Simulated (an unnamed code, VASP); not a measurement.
# In2O3: VASP beside the unnamed code, part 2 of 2

One calculation is typed for both programs; each brings its own data sets. How far apart do they land? The cell is taken from a series of runs on this material, whose earlier steps may have relaxed, scaled, displaced or heated it; both programs get it as it stands.

VASP 6.6.1 and the unnamed code.

So far: The starting structure; VASP: relaxation of cell and atoms, PBEsol.

## Step 3: unnamed code: relaxation of cell and atoms, PBEsol

Level of this step: the unnamed code beside VASP: Kohn-Sham DFT, plane waves, PBEsol (unnamed code).

The unnamed code runs on its PAW soft_1 files.

The same cell, functional and mesh now go to the unnamed code.

input.yaml

```yaml
crystal:
  lattice:
    - [2.7562778127, 1.5913377371, 4.84458496]
    - [-2.7562778127, 1.5913377371, 4.84458496]
    - [0.0, -3.1826754742, 4.84458496]
  atoms:
    - { symbol: In, position: [0.3574495763, 0.3574495763, 0.3574495763] }
    - { symbol: In, position: [0.1425504237, 0.1425504237, 0.1425504237] }
    - { symbol: In, position: [0.6425504237, 0.6425504237, 0.6425504237] }
    - { symbol: In, position: [0.8574495763, 0.8574495763, 0.8574495763] }
    - { symbol: O, position: [0.5458095022, 0.9541904978, 0.25] }
    - { symbol: O, position: [0.25, 0.5458095022, 0.9541904978] }
    - { symbol: O, position: [0.9541904978, 0.25, 0.5458095022] }
    - { symbol: O, position: [0.4541904978, 0.0458095022, 0.75] }
    - { symbol: O, position: [0.75, 0.4541904978, 0.0458095022] }
    - { symbol: O, position: [0.0458095022, 0.75, 0.4541904978] }
kpoints:
  mp_grid: { grid: [6, 6, 6] }
hamiltonian:
  xc: pbesol
  pseudopotentials: { kind: paw, paw: { folder: soft_1 }, xc_functional: pbe }
scf:
  occupations: { method: fixed }
output:
  forces: true
  stress: true
  eigenvalues: true
basis:
  ecutwfc: 600.0
relax:
  adjacent_minimum: "off"
  f_tol: 0.001
  max_steps: 60
  cell: { stress_tol: 0.01 }
```

Run with:

```sh
$ dft run input.yaml --threads 4 --pin off --max-ram 16384MiB --backend cpu --events-out ev --progress --plain --runs-dir out
```

Numbers of over 12 decimals in the logs are rounded to 6 here.

What it wrote:

```text
Engine: dft, aarch64-unknown-linux-gnu
Pseudopotentials: kind: paw
Pseudopotential: In, paw, valence charge 13, recommended cutoff 420 eV (normal), soft_1/In.paw
Pseudopotential: O, paw, valence charge 6, recommended cutoff 420 eV (normal), soft_1/O.paw
Functional definition: PBEsol
  exchange = pbesol_x
  correlation = pbesol_c
Crystal: 10 atoms, lattice volume = 127.495 Å³
Basis set: ecut = 600 eV, 4201 PW (Γ), exchange–correlation on 96×96×96 points (8 copies of the dense FFT grid, shifted against one another)
Bands: 54, of which v1, the nominal top of the filled ones, is band 44 counted from 1 (43 counted from 0)
Symmetry: 12 space group operations
Space group: R-3c (ITA 167), of the structure as read, at distance tolerance 5.0e-5 Å
k-points: 32 of 216
Non-local potential: In, projectors of the file, l = 0: 2, l = 1: 2, l = 2: 2, l = 3: 1
Non-local potential: O, projectors of the file, l = 0: 2, l = 1: 2, l = 2: 1
PAW form: soft (Blöchl's): semilocal exchange-correlation on the pseudo side does not see the compensation charge
PAW frozen core: In, regenerated for the run's functional, and the local potential with it (the file was generated under x = pbe(κ = 0.804, μ = 0.219515), c = pbe(β = 0.066725))
PAW frozen core: O, regenerated for the run's functional, and the local potential with it (the file was generated under x = pbe(κ = 0.804, μ = 0.219515), c = pbe(β = 0.066725))
PAW one-centre angular grid: In, 590 points (default); XC on 64 Gauss nodes
PAW one-centre angular grid: O, 110 points (default); XC on 64 Gauss nodes
Initial density: superposition of atomic densities (chi_scale 0.1, normalization cell, long waves kept (reshape's long-wave potential 0.00 eV rms))
Initial wavefunctions: pseudopotential atomic-orbital guess
Functional: x = pbesol(κ = 0.804, μ = 0.123457), c = pbesol(β = 0.046)
SCF iter   1: F=—  HF=-25468.777612 eV  |F-HF|=—  |Δ(HF+E_count)|=         —  Δρ=6.25e-2  dr2=3.21e0  ethr=3.10e-3  ⟨swp⟩=5.0  Hψ=5608  notcnv=0  defer=242
preconditioner: auto → Resta (q_TF=auto, 2.565 Å⁻¹)  ε∞=4.4  [insulator: Δε(μ)=1.190 eV  Ē_g=16.659 eV  n_scr=32 (ndim 8)  ℏωp=30.8 eV  f_vac=0.000  ε∞_Penn≈4.4]
SCF iter   2: F=—  HF=-25468.115507 eV  |F-HF|=—  |Δ(HF+E_count)|=   6.62e-1  Δρ=3.09e-2  dr2=8.54e-1  ethr=3.10e-3  ⟨swp⟩=3.0  Hψ=2747  notcnv=0  defer=229
SCF iter   3: F=—  HF=-25467.880290 eV  |F-HF|=—  |Δ(HF+E_count)|=   2.35e-1  Δρ=4.95e-3  dr2=2.83e-2  ethr=9.70e-4  ⟨swp⟩=3.0  Hψ=2916  notcnv=0  defer=236
SCF iter   4: F=—  HF=-25467.882999 eV  |F-HF|=—  |Δ(HF+E_count)|=   2.71e-3  Δρ=2.12e-3  dr2=6.40e-3  ethr=3.22e-5  ⟨swp⟩=2.0  Hψ=2757  notcnv=0  defer=255
SCF iter   5: F=—  HF=-25467.883922 eV  |F-HF|=—  |Δ(HF+E_count)|=   9.22e-4  Δρ=1.28e-3  dr2=1.53e-3  ethr=7.27e-6  ⟨swp⟩=2.0  Hψ=3037  notcnv=0  defer=256
SCF iter   6: F=—  HF=-25467.883994 eV  |F-HF|=—  |Δ(HF+E_count)|=   7.19e-5  Δρ=1.52e-4  dr2=3.94e-5  ethr=1.74e-6  ⟨swp⟩=2.0  Hψ=2308  notcnv=0  defer=256
SCF iter   7: F=—  HF=-25467.883957 eV  |F-HF|=—  |Δ(HF+E_count)|=   3.68e-5  Δρ=3.15e-5  dr2=1.55e-6  ethr=4.47e-8  ⟨swp⟩=2.3  Hψ=3093  notcnv=0  defer=151
SCF iter   8: F=-25467.883958 eV  HF=-25467.883958 eV  |F-HF|=4.53e-8  |Δ(HF+E_count)|=   1.35e-6  Δρ=6.71e-6  dr2=6.58e-8  ethr=1.14e-10  ⟨swp⟩=10.7  Hψ=10400  notcnv=0
SCF 1 converged in 8 iterations: F = -25467.883958 eV  dr2 = 6.58e-8
  greatest PAW one-centre occupation: 0.990 electrons in one spin orbital (limit 2), on the In atom at site 2 (counted from 0), in its partial waves of l = 2
relax step   1: F+E_penalty+E_count = -25467.88395823 eV  Δ(F+E_penalty+E_count) = +0.000e0 eV  max|allowed force component| = 1.583e-3 eV/Å  Δτ_max = 0.0000 Å  P = +0.019 GPa  Ω = 127.495 Å³  (8 SCF iters, dr2 threshold 1.00e-7 eV, accepted)
[...]
relax step   2: F+E_penalty+E_count = -25467.88395847 eV  Δ(F+E_penalty+E_count) = -2.389e-7 eV  max|allowed force component| = 9.474e-4 eV/Å  Δτ_max = 0.0003 Å  P = -0.001 GPa  Ω = 127.513 Å³  energy of the carried Pulay correction = -1.631e-6 eV  (5 SCF iters, dr2 threshold 9.71e-10 eV, accepted)
[...]
relax step   3: F+E_penalty+E_count = -25467.88395957 eV  Δ(F+E_penalty+E_count) = -1.102e-6 eV  max|allowed force component| = 9.487e-4 eV/Å  Δτ_max = 0.0000 Å  P = -0.001 GPa  Ω = 127.513 Å³  stress off target by 2.45e-3 GPa  SCF on the basis re-selected at this cell (its energy is not comparable with the rows above)  (5 SCF iters)
basis re-selected at this cell: Δ(F+E_penalty+E_count) = -1.102e-6 eV, ΔP = -0.000 GPa vs the last step (what re-selecting the basis moved, of the pressure what is left beyond the Pulay correction that the steps carried, after the strain that the cell walked since its last selection, with what the two solves' SCF thresholds leave and, on support functions, any second-order correction that the steps lacked; it is no m [...]
SCF converged after 5 iterations
Free energy (F): -25467.883960 eV
Harris-Foulkes:  -25467.883960 eV  (|F-HF|=7.28e-12)
Internal energy: -25467.883960 eV  (E = F + TS)
E sigma→0 (E₀):  -25467.883960 eV
Fermi energy:    8.726551 eV
--- Per-component energies (eV) ---
  E_band       = 20.557258
  E_kinetic    = 1890.666258
  E_local      = -5620.939708  (includes V_loc(G=0)·N_el)
  E_nonlocal   = 1640.549969
  E_hartree    = 2198.753524
  E_xc         = -983.887596
  E_vxc        = -895.378132  (∫ρ·V_xc dr)
  E_paw        = -17511.089523  (= ΣΔE_a)
  E_vpaw       = -1391.849080  (= ΣTr[D̂ρ^β])
  E_aug_tail   = 0.000832  (compensation charges beyond the density's cutoff)
  E_ewald      = -7083.093057
  E_core_change = 1.155341  (= ΣΔE_core)
  E_smearing   = -0.000000  (= −TS)
  E_closure    = 0.000000  (closes the sum)
  Σ components = -25467.883960   (vs F -25467.883960, Δ=0.00e0)
--- Forces (eV/Å), atoms counted from 1 ---
  atom   1  In    -0.00000000    -0.00000000    -0.00019690
  atom   2  In    -0.00000000    -0.00000000     0.00019690
  atom   3  In     0.00000000     0.00000000     0.00019690
  atom   4  In     0.00000000     0.00000000    -0.00019690
  atom   5  O     -0.00094875     0.00000000    -0.00000000
  atom   6  O      0.00047437    -0.00082164     0.00000000
  atom   7  O      0.00047437     0.00082164    -0.00000000
  atom   8  O      0.00094875     0.00000000     0.00000000
  atom   9  O     -0.00047437     0.00082164    -0.00000000
  atom  10  O     -0.00047437    -0.00082164     0.00000000
  max |Σ_I F_I| component: 5.75e-18 eV/Å
--- Stress (GPa, compression-positive) ---
       -0.002452      -0.000000      -0.000000
       -0.000000      -0.002452       0.000000
       -0.000000       0.000000       0.001098
  P = ⅓ Tr σ = -0.0013 GPa (-0.013 kbar)
--- Band table (eV; the first three rows and the last of 32) ---
  k-point 0: bands = [... 40 lower, 8.4638, 8.4638, 8.6765, 8.6765, 9.8416, 14.0907, 14.8386, 15.8391, ... 6 higher]
  k-point 1: bands = [... 40 lower, 8.4526, 8.5189, 8.5271, 8.6698, 10.7456, 14.4037, 14.6992, 15.5594, ... 6 higher]
  k-point 2: bands = [... 40 lower, 8.1152, 8.1937, 8.5893, 8.7266, 12.1708, 14.4677, 14.5947, 14.8615, ... 6 higher]
  k-point 31: bands = [... 40 lower, 8.5321, 8.5321, 8.5321, 8.5321, 12.9945, 12.9945, 15.7513, 15.7513, ... 6 higher]
--- Relaxed structure (2 steps of the walk, 2 accepted, 1 SCFs on fresh bases) ---
  F+E_penalty+E_count = -25467.88395957 eV   max|allowed force component| = 9.487e-4 eV/Å   (the final SCF, on the basis selected at the relaxed cell)
  cell:  # Å, volume = 127.5135 Å³
    - [2.756332, 1.591369, 4.845097]
    - [-2.756332, 1.591369, 4.845097]
    - [0, -3.182738, 4.845097]
  atoms:
    - { symbol: In, position: [0.357430, 0.357430, 0.357430] }
    - { symbol: In, position: [0.142570, 0.142570, 0.142570] }
    - { symbol: In, position: [0.642570, 0.642570, 0.642570] }
    - { symbol: In, position: [0.857430, 0.857430, 0.857430] }
    - { symbol: O, position: [0.545844, 0.954156, 0.25] }
    - { symbol: O, position: [0.25, 0.545844, 0.954156] }
    - { symbol: O, position: [0.954156, 0.25, 0.545844] }
    - { symbol: O, position: [0.454156, 0.045844, 0.75] }
    - { symbol: O, position: [0.75, 0.454156, 0.045844] }
    - { symbol: O, position: [0.045844, 0.75, 0.454156] }
```

Run time: 13 s. Hardware: 4 threads of Arm Neoverse V2, shared host; peak memory 0.76 GiB.

The column dr2 measures how far the density is from self-consistency, as an energy; F and HF (Harris–Foulkes) agree once it is small.

## Step 4: Comparison

Known differences besides the potentials themselves: fixed occupations in the unnamed code, narrow Gaussian smearing in VASP; the unnamed code makes its cores anew for this functional, VASP keeps those of its PBE data sets; the unnamed code adds a Pulay correction to the stress that steers its cell, VASP none. Total energies have different zeros and are not compared.

Compared:

```
                                         quantity  unnamed   VASP  difference
                                      volume (Å³)  127.51  127.80     -0.23 %
edge a after relaxation, in the typed setting (Å)   5.797   5.801     -0.06 %
```

## Step 5: Summary of results

```json
{
  "difference in volume (relaxation of cell and atoms, PBEsol)": "-0.23 %"
}
```

In words: The difference in volume is -0.23 % (relaxation of cell and atoms, PBEsol), within the 1.2 % picked in this series as the mark of a large difference, as far as the stopping tolerances let one tell. 1 further pair of this series is not shown here. How closely two codes agree says nothing of how well the functional describes the real material.

[Lines on the potential files, build, host, timing and source positions are cut from VASP's logs without a mark.]

[Logs are printed without paths, hosts, clocks, repeated set-up lines and the standing remarks that a program may print on its own settings, such as how far it seeks lower states.]

[Hosts, paths, dates, database ids (printed as entryN), source tags and the programs' standing remarks are cut or masked in the printed files.]

[VASP runs that did not converge can be left out without a line of their own.]
